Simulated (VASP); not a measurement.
# MgC2 (P4_2/mnm) in VASP: notebook

The runs below take MgC2 through single point, relaxation of volume and atoms at fixed shape, with r2SCAN.

Program: VASP 6.6.1. These are calculated values, not measurements. Logs are shortened: lines on timing, memory, paths and dates and some standing lists are left out, and cuts for length are marked.

### Step 1. The cell of the first run

The structure is tetragonal, space group P4_2/mnm (No. 136). Conventional cell: a = 3.929 Å, b = 3.929 Å, c = 4.960 Å, α = 90.00°, β = 90.00°, γ = 90.00°. Within 2.9 Å of Mg (site symmetry mmm) lie 10 C at 2.16 to 2.85 Å. C (site symmetry m2m) has 1 C at 1.24 Å within 1.7 Å.

### Step 2. Single point, r2SCAN

Contents of POSCAR:

```
MgC2
1.0
    3.9294121768      0.0000000000      0.0000000000
    0.0000000000      3.9294121768      0.0000000000
    0.0000000000      0.0000000000      4.9601200583
Mg C
2 4
Direct
    0.5000000000      0.5000000000      0.0000000000
    0.0000000000      0.0000000000      0.5000000000
    0.8880044830      0.8880044830      0.0000000000
    0.6119955170      0.3880044830      0.5000000000
    0.1119955170      0.1119955170      0.0000000000
    0.3880044830      0.6119955170      0.5000000000
```

Contents of INCAR.step1:

```
  PREC = Accurate
  ENCUT = 520
  ISMEAR = 0
  SIGMA = 0.02
  LREAL = False
  LASPH = True
  NELM = 100
  NBANDS = 19
  GGA = PE
  ALGO = Normal
  EDIFF = 1E-4
  LWAVE = True
  LCHARG = False
```

Contents of INCAR.step2:

```
  PREC = Accurate
  ENCUT = 520
  EDIFF = 1E-6
  ISMEAR = 0
  SIGMA = 0.02
  LREAL = False
  LASPH = True
  NELM = 100
  ALGO = Normal
  ISIF = 2
  LWAVE = False
  LCHARG = False
  METAGGA = R2SCAN
  LMIXTAU = True
  NBANDS = 19
  ISTART = 1
```

Contents of KPOINTS:

```
regular mesh
0
Gamma
  5 5 4
```

Potentials or basis: VASP PAW PBE potentials, release 64 (Mg, C).

Started as:

```sh
$ cat potpaw_PBE.64/Mg/POTCAR potpaw_PBE.64/C/POTCAR > POTCAR
$ cp INCAR.step1 INCAR
$ mpirun -np 1 vasp_std > vasp.out
$ cp INCAR.step2 INCAR
$ mpirun -np 1 vasp_std > vasp.out
```

OUTCAR:

```text
PREC = Accurate
   ENCUT = 520
   EDIFF = 1E-6
   ISMEAR = 0
   LREAL = False
   LASPH = True
   NELM = 100
   ISIF = 2
   METAGGA = R2SCAN
   ISTART = 1

 ion  position               nearest neighbor table
   1  0.500  0.500  0.000-   3 2.16   5 2.16   4 2.56   6 2.56   4 2.56   6 2.56   5 2.85   5 2.85
                             3 2.85   3 2.85
   2  0.000  0.000  0.500-   4 2.16   6 2.16   5 2.56   3 2.56   3 2.56   5 2.56   4 2.85   6 2.85
                             4 2.85   6 2.85
   3  0.888  0.888  0.000-   5 1.24   1 2.16   2 2.56   2 2.56   1 2.85   1 2.85
   4  0.612  0.388  0.500-   6 1.24   2 2.16   1 2.56   1 2.56   2 2.85   2 2.85
   5  0.112  0.112  0.000-   3 1.24   1 2.16   2 2.56   2 2.56   1 2.85   1 2.85
   6  0.388  0.612  0.500-   4 1.24   2 2.16   1 2.56   1 2.56   2 2.85   2 2.85

  LATTYP: Found a simple tetragonal cell.
 ALAT       =     3.9294121768
 C/A-ratio  =     1.2623058705

  Lattice vectors:

 A1 = (   3.9294121768,   0.0000000000,   0.0000000000)
 A2 = (   0.0000000000,   3.9294121768,   0.0000000000)
 A3 = (   0.0000000000,   0.0000000000,   4.9601200583)

Analysis of symmetry for initial positions (statically):
=====================================================================
 Subroutine PRICEL returns:
 Original cell was already a primitive cell.

 Routine SETGRP: Setting up the symmetry group for a
 simple tetragonal supercell.

 Subroutine GETGRP returns: Found 16 space group operations
 (whereof  8 operations were pure point group operations)
 out of a pool of 16 trial point group operations.

The static configuration has the point symmetry D_2h.
 The point group associated with its full space group is D_4h.

Analysis of symmetry for dynamics (positions and initial velocities):
=====================================================================
 Subroutine PRICEL returns:
 Original cell was already a primitive cell.

 Routine SETGRP: Setting up the symmetry group for a
 simple tetragonal supercell.

 Subroutine GETGRP returns: Found 16 space group operations
 (whereof  8 operations were pure point group operations)
 out of a pool of 16 trial point group operations.

The dynamic configuration has the point symmetry D_2h.
 The point group associated with its full space group is D_4h.

 Subroutine INISYM returns: Found 16 space group operations
 (whereof  8 operations are pure point group operations),
 and found     1 'primitive' translations

----------------------------------------------------------------------------------------

[... 98 lines left out ...]
   NFREE  =      0    steps in history (QN), initial steepest desc. (CG)
   ISIF   =      2    stress and relaxation
   ISYM   =      2    0-nonsym 1-usesym 2-fastsym
   POTIM  = 0.5000    time-step for ionic-motion
   TEBEG  =    0.0;   TEEND  =   0.0 temperature during run
   PSTRESS=    0.0 pullay stress
   NELECT =      20.0000    total number of electrons
   NUPDOWN=      -1.0000    fix difference up-down
   EMIN   =  10.00;   EMAX   =-10.00  energy-range for DOS
   EFERMI =   0.00;   METHOD = LEGACY
   ISMEAR =     0;   SIGMA  =   0.02  broadening in eV -4-tet -1-fermi 0-gaus
   EFERMI_NEDOS =   21; number of points for ismear=-14 and -15
   IALGO  =     38    algorithm
   IMIX   =      4    mixing-type and parameters
     AMIX     =   0.40;   BMIX     =  1.00
     AMIX_MAG =   1.60;   BMIX_MAG =  1.00
  volume/ion in A,a.u.               =      12.76        86.14
  Fermi-wavevector in a.u.,A,eV,Ry     =   1.046411  1.977430 14.898058  1.094976
  Thomas-Fermi vector in A             =   2.181248
   LORBIT       =      0    0 simple, 1 ext, 2 COOP (PROOUT), +10 PAW based schemes
   METAGGA = R2SCAN    functional components
   LHFCALC =     F    Hartree Fock is set to
   AEXX    =    0.0000 exact exchange contribution
   IVDW    =     0    specifies the selected vdW correction
   LEPSILON=     F    determine dielectric tensor
   LRPA    =     F    only Hartree local field effects (RPA)
 non-spin polarized calculation
 Gauss-broadening in eV      SIGMA  =   0.02
  energy-cutoff  :      520.00
  volume of cell :       76.59
 maximum number of plane-waves:      2090
 NGX is ok and might be reduce to    30
   NGX = 15   NGY = 15   NGZ = 19

 number of electron      20.0000000 magnetization

 Free energy of the ion-electron system (eV)
  ---------------------------------------------------
  ext. energy  EPLUGINS =         0.00000000
  ---------------------------------------------------
  free energy    TOTEN  =       -46.22982660 eV

  energy without entropy =      -46.22982660  energy(sigma->0) =      -46.22982660

 E-fermi :   1.0157     XC(G=0): -10.0355

 val. band max:        0.9114751335   @ k =   0.4000   0.4000   0.5000
 cond. band min:       3.8664705315   @ k =   0.0000   0.0000   0.0000
 fundamental gap:      2.9549953980
 Fermi energy:         1.0156521652

 k-point     1 :       0.0000    0.0000    0.0000
  band No.  band energies     occupation
      1     -12.8007      2.00000
      2     -11.9080      2.00000
      3      -2.6121      2.00000
      4      -2.3293      2.00000
      5      -2.3293      2.00000
      6      -2.0886      2.00000
[... 373 lines left out ...]
      6      -1.6555      2.00000
[... 11 lines left out ...]
     18      12.4158      0.00000
     19      12.7189      0.00000

------------------------ aborting loop because EDIFF is reached ----------------------------------------

  FORCE on cell =-STRESS in cart. coord.  units (eV):
  Direction    XX          YY          ZZ          XY          YZ          ZX
  --------------------------------------------------------------------------------------
  -------------------------------------------------------------------------------------
  Total        0.1659506      0.1659506     -0.3970963      0.0000000      0.0000000      0.0000000
  in kB        3.4716999      3.4716999     -8.3072844      0.0000000      0.0000000      0.0000000
  external PRESSURE =      -0.4546282 kB  Pullay stress =       0.0000000 kB

 VOLUME and BASIS-vectors are now :
 -----------------------------------------------------------------------------
  energy-cutoff  :      520.00
  volume of cell :       76.59
      direct lattice vectors                 reciprocal lattice vectors
     3.929412177  0.000000000  0.000000000     0.254490991  0.000000000  0.000000000
     0.000000000  3.929412177  0.000000000     0.000000000  0.254490991  0.000000000
     0.000000000  0.000000000  4.960120058     0.000000000  0.000000000  0.201608023

 POSITION                                       TOTAL-FORCE (eV/Angst)
 -----------------------------------------------------------------------------------
      1.96471      1.96471      0.00000         0.000000      0.000000      0.000000
      0.00000      0.00000      2.48006         0.000000      0.000000      0.000000
      3.48934      3.48934      0.00000        -0.154753     -0.154753      0.000000
      2.40478      1.52463      2.48006         0.154753     -0.154753      0.000000
      0.44008      0.44008      0.00000         0.154753      0.154753      0.000000
      1.52463      2.40478      2.48006        -0.154753      0.154753      0.000000
 -----------------------------------------------------------------------------------
    total drift:                                0.000000      0.000000     -0.000000

  FREE ENERGIE OF THE ION-ELECTRON SYSTEM (eV)
  ---------------------------------------------------
  free  energy   TOTEN  =       -46.2298266040 eV

  energy  without entropy=      -46.2298266040  energy(sigma->0) =      -46.22982660
```

OSZICAR.step1:

```text
N       E                     dE             d eps       ncg     rms          rms(c)
DAV:   1     0.413756839881E+02    0.41376E+02   -0.84206E+03   684   0.891E+02
DAV:   2    -0.382536440803E+02   -0.79629E+02   -0.75999E+02   886   0.160E+02
DAV:   3    -0.431993354204E+02   -0.49457E+01   -0.49127E+01   863   0.385E+01
DAV:   4    -0.432462600009E+02   -0.46925E-01   -0.46900E-01   837   0.458E+00
DAV:   5    -0.432469117714E+02   -0.65177E-03   -0.65168E-03   880   0.515E-01    0.119E+01
DAV:   6    -0.379244220436E+02    0.53225E+01   -0.81758E+00   747   0.154E+01    0.551E+00
DAV:   7    -0.373775897564E+02    0.54683E+00   -0.28026E+00   860   0.935E+00    0.252E+00
DAV:   8    -0.373807294648E+02   -0.31397E-02   -0.18230E-01   802   0.227E+00    0.509E-01
DAV:   9    -0.373703112132E+02    0.10418E-01   -0.32478E-02   773   0.996E-01    0.205E-01
DAV:  10    -0.373707351774E+02   -0.42396E-03   -0.17953E-03   858   0.254E-01    0.503E-02
DAV:  11    -0.373707706044E+02   -0.35427E-04   -0.12476E-04   629   0.736E-02
   1 F= -.37370771E+02 E0= -.37370771E+02  d E =-.409824E-17
```

Run time: 1.8 min. Hardware: 1 thread of Intel Xeon Platinum 8259CL at 2.50GHz (Skylake/Cascade Lake), shared host; peak memory 0.19 GiB.

Results:

* Free energy: -46.2298 eV
* Pressure: 0.0 GPa
* Largest force: 0.219 eV/Å
* Band gap on the k mesh: 2.96 eV (least direct gap 3.29 eV)

Forces on the atoms (eV/Å):
```
Mg   0.000  0.000  0.000
Mg   0.000  0.000  0.000
C   -0.155 -0.155  0.000
C    0.155 -0.155  0.000
C    0.155  0.155  0.000
C   -0.155  0.155  0.000
```

Stress tensor (GPa, compression positive):
```
 0.35  0.00  0.00
 0.00  0.35  0.00
 0.00  0.00 -0.83
```

Levels at points of the mesh, in eV from the valence-band top:
| k point | band 7 | band 8 | band 9 | band 10 | band 11 | band 12 | band 13 | band 14 |
| --- | --- | --- | --- | --- | --- | --- | --- | --- |
| (0.00, 0.00, 0.00) | -1.36 | -0.38 | -0.33 | -0.33 | 2.96 | 5.75 | 6.13 | 6.13 |
| (0.00, 0.00, 0.50) | -0.69 | -0.69 | -0.32 | -0.32 | 4.07 | 4.07 | 6.33 | 6.33 |

Caveat: the PAW data sets were made with another functional, which shifts forces and pressure a little. A k mesh can miss the band edges.

### Step 3. Relaxation of volume and atoms at fixed shape, r2SCAN

This run uses another cell than the first one, of 12.97 Å³/atom.

Contents of POSCAR:

```
MgC2
1.0
    3.9507770000      0.0000000000      0.0000000000
    0.0000000000      3.9507770000      0.0000000000
    0.0000000000      0.0000000000      4.9870890000
Mg C
2 4
Direct
    0.5000000000      0.5000000000      0.0000000000
    0.0000000000      0.0000000000      0.5000000000
    0.8876550000      0.8876550000      0.0000000000
    0.6123450000      0.3876550000      0.5000000000
    0.1123450000      0.1123450000      0.0000000000
    0.3876550000      0.6123450000      0.5000000000
```

Contents of INCAR.step1:

```
  ALGO = Normal
  EDIFF = 1E-4
  ENCUT = 600
  GGA = PE
  ISMEAR = 0
  LASPH = T
  LCHARG = F
  LREAL = F
  LWAVE = T
  NELM = 80
  PREC = Accurate
  SIGMA = 0.02
```

Contents of INCAR.step2:

```
  ALGO = Normal
  EDIFF = 1E-6
  EDIFFG = -0.01
  ENCUT = 600
  IBRION = 2
  ISIF = 8
  ISMEAR = 0
  ISTART = 1
  LASPH = T
  LCHARG = F
  LMIXTAU = T
  LREAL = F
  LWAVE = F
  METAGGA = R2SCAN
  NELM = 80
  NSW = 80
  PREC = Accurate
  SIGMA = 0.02
```

Contents of KPOINTS:

```
k-points
0
Gamma
  5 5 4
```

Potentials or basis: VASP PAW PBE potentials, release 64 (Mg, C).

Started as:

```sh
$ cat potpaw_PBE.64/Mg/POTCAR potpaw_PBE.64/C/POTCAR > POTCAR
$ cp INCAR.step1 INCAR
$ mpirun -np 1 vasp_std > vasp.out
$ cp INCAR.step2 INCAR
$ mpirun -np 1 vasp_std > vasp.out
```

OUTCAR:

```text
EDIFF = 1E-6
   EDIFFG = -0.01
   ENCUT = 600
   IBRION = 2
   ISIF = 8
   ISMEAR = 0
   ISTART = 1
   LASPH = T
   LREAL = F
   METAGGA = R2SCAN
   NELM = 80
   NSW = 80
   PREC = Accurate

 ion  position               nearest neighbor table
   1  0.500  0.500  0.000-   3 2.17   5 2.17   4 2.57   6 2.57   4 2.57   6 2.57   5 2.86   5 2.86
                             3 2.86   3 2.86
   2  0.000  0.000  0.500-   4 2.17   6 2.17   5 2.57   3 2.57   3 2.57   5 2.57   4 2.86   6 2.86
                             4 2.86   6 2.86
   3  0.888  0.888  0.000-   5 1.26   1 2.17   2 2.57   2 2.57   1 2.86   1 2.86
   4  0.612  0.388  0.500-   6 1.26   2 2.17   1 2.57   1 2.57   2 2.86   2 2.86
   5  0.112  0.112  0.000-   3 1.26   1 2.17   2 2.57   2 2.57   1 2.86   1 2.86
   6  0.388  0.612  0.500-   4 1.26   2 2.17   1 2.57   1 2.57   2 2.86   2 2.86

  LATTYP: Found a simple tetragonal cell.
 ALAT       =     3.9507770000
 C/A-ratio  =     1.2623058705

  Lattice vectors:

 A1 = (   3.9507770000,   0.0000000000,   0.0000000000)
 A2 = (   0.0000000000,   3.9507770000,   0.0000000000)
 A3 = (   0.0000000000,   0.0000000000,   4.9870890000)

Analysis of symmetry for initial positions (statically):
=====================================================================
 Subroutine PRICEL returns:
 Original cell was already a primitive cell.

 Routine SETGRP: Setting up the symmetry group for a
 simple tetragonal supercell.

 Subroutine GETGRP returns: Found 16 space group operations
 (whereof  8 operations were pure point group operations)
 out of a pool of 16 trial point group operations.

The static configuration has the point symmetry D_2h.
 The point group associated with its full space group is D_4h.
[... 284 lines left out ...]

 number of electron      20.0000002 magnetization

 E-fermi :   0.9210     XC(G=0):  -9.9826

 val. band max:        0.8362390150   @ k =   0.4000   0.4000   0.5000
 cond. band min:       3.8287038514   @ k =   0.0000   0.0000   0.0000
 fundamental gap:      2.9924648364
 Fermi energy:         0.9210118500

 k-point     1 :       0.0000    0.0000    0.0000
  band No.  band energies     occupation
      1     -12.8308      2.00000
      2     -11.9617      2.00000
      3      -2.6381      2.00000
      4      -2.3995      2.00000
      5      -2.3995      2.00000
      6      -2.1403      2.00000
      7      -0.5010      2.00000
      8       0.4544      2.00000
      9       0.5064      2.00000
     10       0.5064      2.00000
     11       3.8287      0.00000
     12       6.5902      0.00000
     13       6.9709      0.00000
     14       6.9709      0.00000
[... 486 lines left out ...]
--------------------------------------- Ionic step        9  -------------------------------------------

 number of electron      20.0000001 magnetization

 Free energy of the ion-electron system (eV)
  ---------------------------------------------------
  ext. energy  EPLUGINS =         0.00000000
  ---------------------------------------------------
  free energy    TOTEN  =       -46.23914201 eV

  energy without entropy =      -46.23914201  energy(sigma->0) =      -46.23914201

 E-fermi :   1.0917     XC(G=0): -10.0627

 val. band max:        0.9499939308   @ k =   0.4000   0.4000   0.5000
 cond. band min:       3.8688422742   @ k =   0.0000   0.0000   0.0000
 fundamental gap:      2.9188483434
 Fermi energy:         1.0916732045

 k-point     1 :       0.0000    0.0000    0.0000
  band No.  band energies     occupation
      1     -12.7750      2.00000
      2     -11.8664      2.00000
      3      -2.5948      2.00000
      4      -2.3079      2.00000
      5      -2.3079      2.00000
      6      -2.0582      2.00000
      7      -0.4216      2.00000
      8       0.5777      2.00000
      9       0.6274      2.00000
     10       0.6274      2.00000
     11       3.8688      0.00000
     12       6.6694      0.00000
     13       7.0625      0.00000
     14       7.0625      0.00000
[... 320 lines left out ...]
  FREE ENERGIE OF THE ION-ELECTRON SYSTEM (eV)
  ---------------------------------------------------
  free  energy   TOTEN  =       -46.2391420076 eV

  energy  without entropy=      -46.2391420076  energy(sigma->0) =      -46.23914201

 reached required accuracy - stopping structural energy minimisation
```

It took 5.4 min on 1 thread of Intel Xeon Platinum 8259CL at 2.50GHz (Skylake/Cascade Lake), shared host; peak memory 0.22 GiB.

What came out:

```
Free energy                           : -46.2391 eV
Relaxed volume                        : 12.69 Å³/atom
Relaxed cell                          : a = 3.922 Å, b = 3.922 Å, c = 4.951 Å, α = 90.00°, β = 90.00°, γ = 90.00°
Space group after relaxing (to 0.1 Å) : P4_2/mnm (No. 136)
Energy gained by relaxing             : 2.3 meV/atom
Ionic steps                           : 9
Pressure after relaxing               : 0.0 GPa
Band gap on the k mesh                : 2.92 eV (least direct gap 3.24 eV)
```

The path:
```tsv
step	energy change (eV)	largest force (eV/Å)	pressure (GPa)	volume (Å³)
1	0.0000	0.5623	-2.58	77.84
2	0.2998	5.8019	8.56	75.51
3	-0.0070	0.1458	-1.31	77.52
4	-0.0070	0.1665	-1.26	77.51
5	-0.0137	0.0083	-0.17	76.29
6	-0.0137	0.0142	0.00	76.14
7	-0.0137	0.0109	-0.03	76.16
8	-0.0137	0.0704	0.12	76.13
9	-0.0137	0.0013	-0.01	76.16
```

Final structure:
```xyz
6
Lattice="3.9221 0.0000 0.0000 0.0000 3.9221 0.0000 0.0000 0.0000 4.9509" Properties=species:S:1:pos:R:3 pbc="T T T"
Mg    1.9610    1.9610    0.0000
Mg    0.0000    0.0000    2.4754
C     3.4813    3.4813    0.0000
C     2.4018    1.5203    2.4754
C     0.4408    0.4408    0.0000
C     1.5203    2.4018    2.4754
```

Levels at points of the mesh, in eV from the valence-band top:
```csv
k point,band 7,band 8,band 9,band 10,band 11,band 12,band 13,band 14
"(0.00, 0.00, 0.00)",-1.37,-0.37,-0.32,-0.32,2.92,5.72,6.11,6.11
"(0.00, 0.00, 0.50)",-0.69,-0.69,-0.32,-0.32,4.04,4.04,6.32,6.32
```

Caveat: the PAW data sets were made with another functional, which shifts forces and pressure a little. A k mesh can miss the band edges.
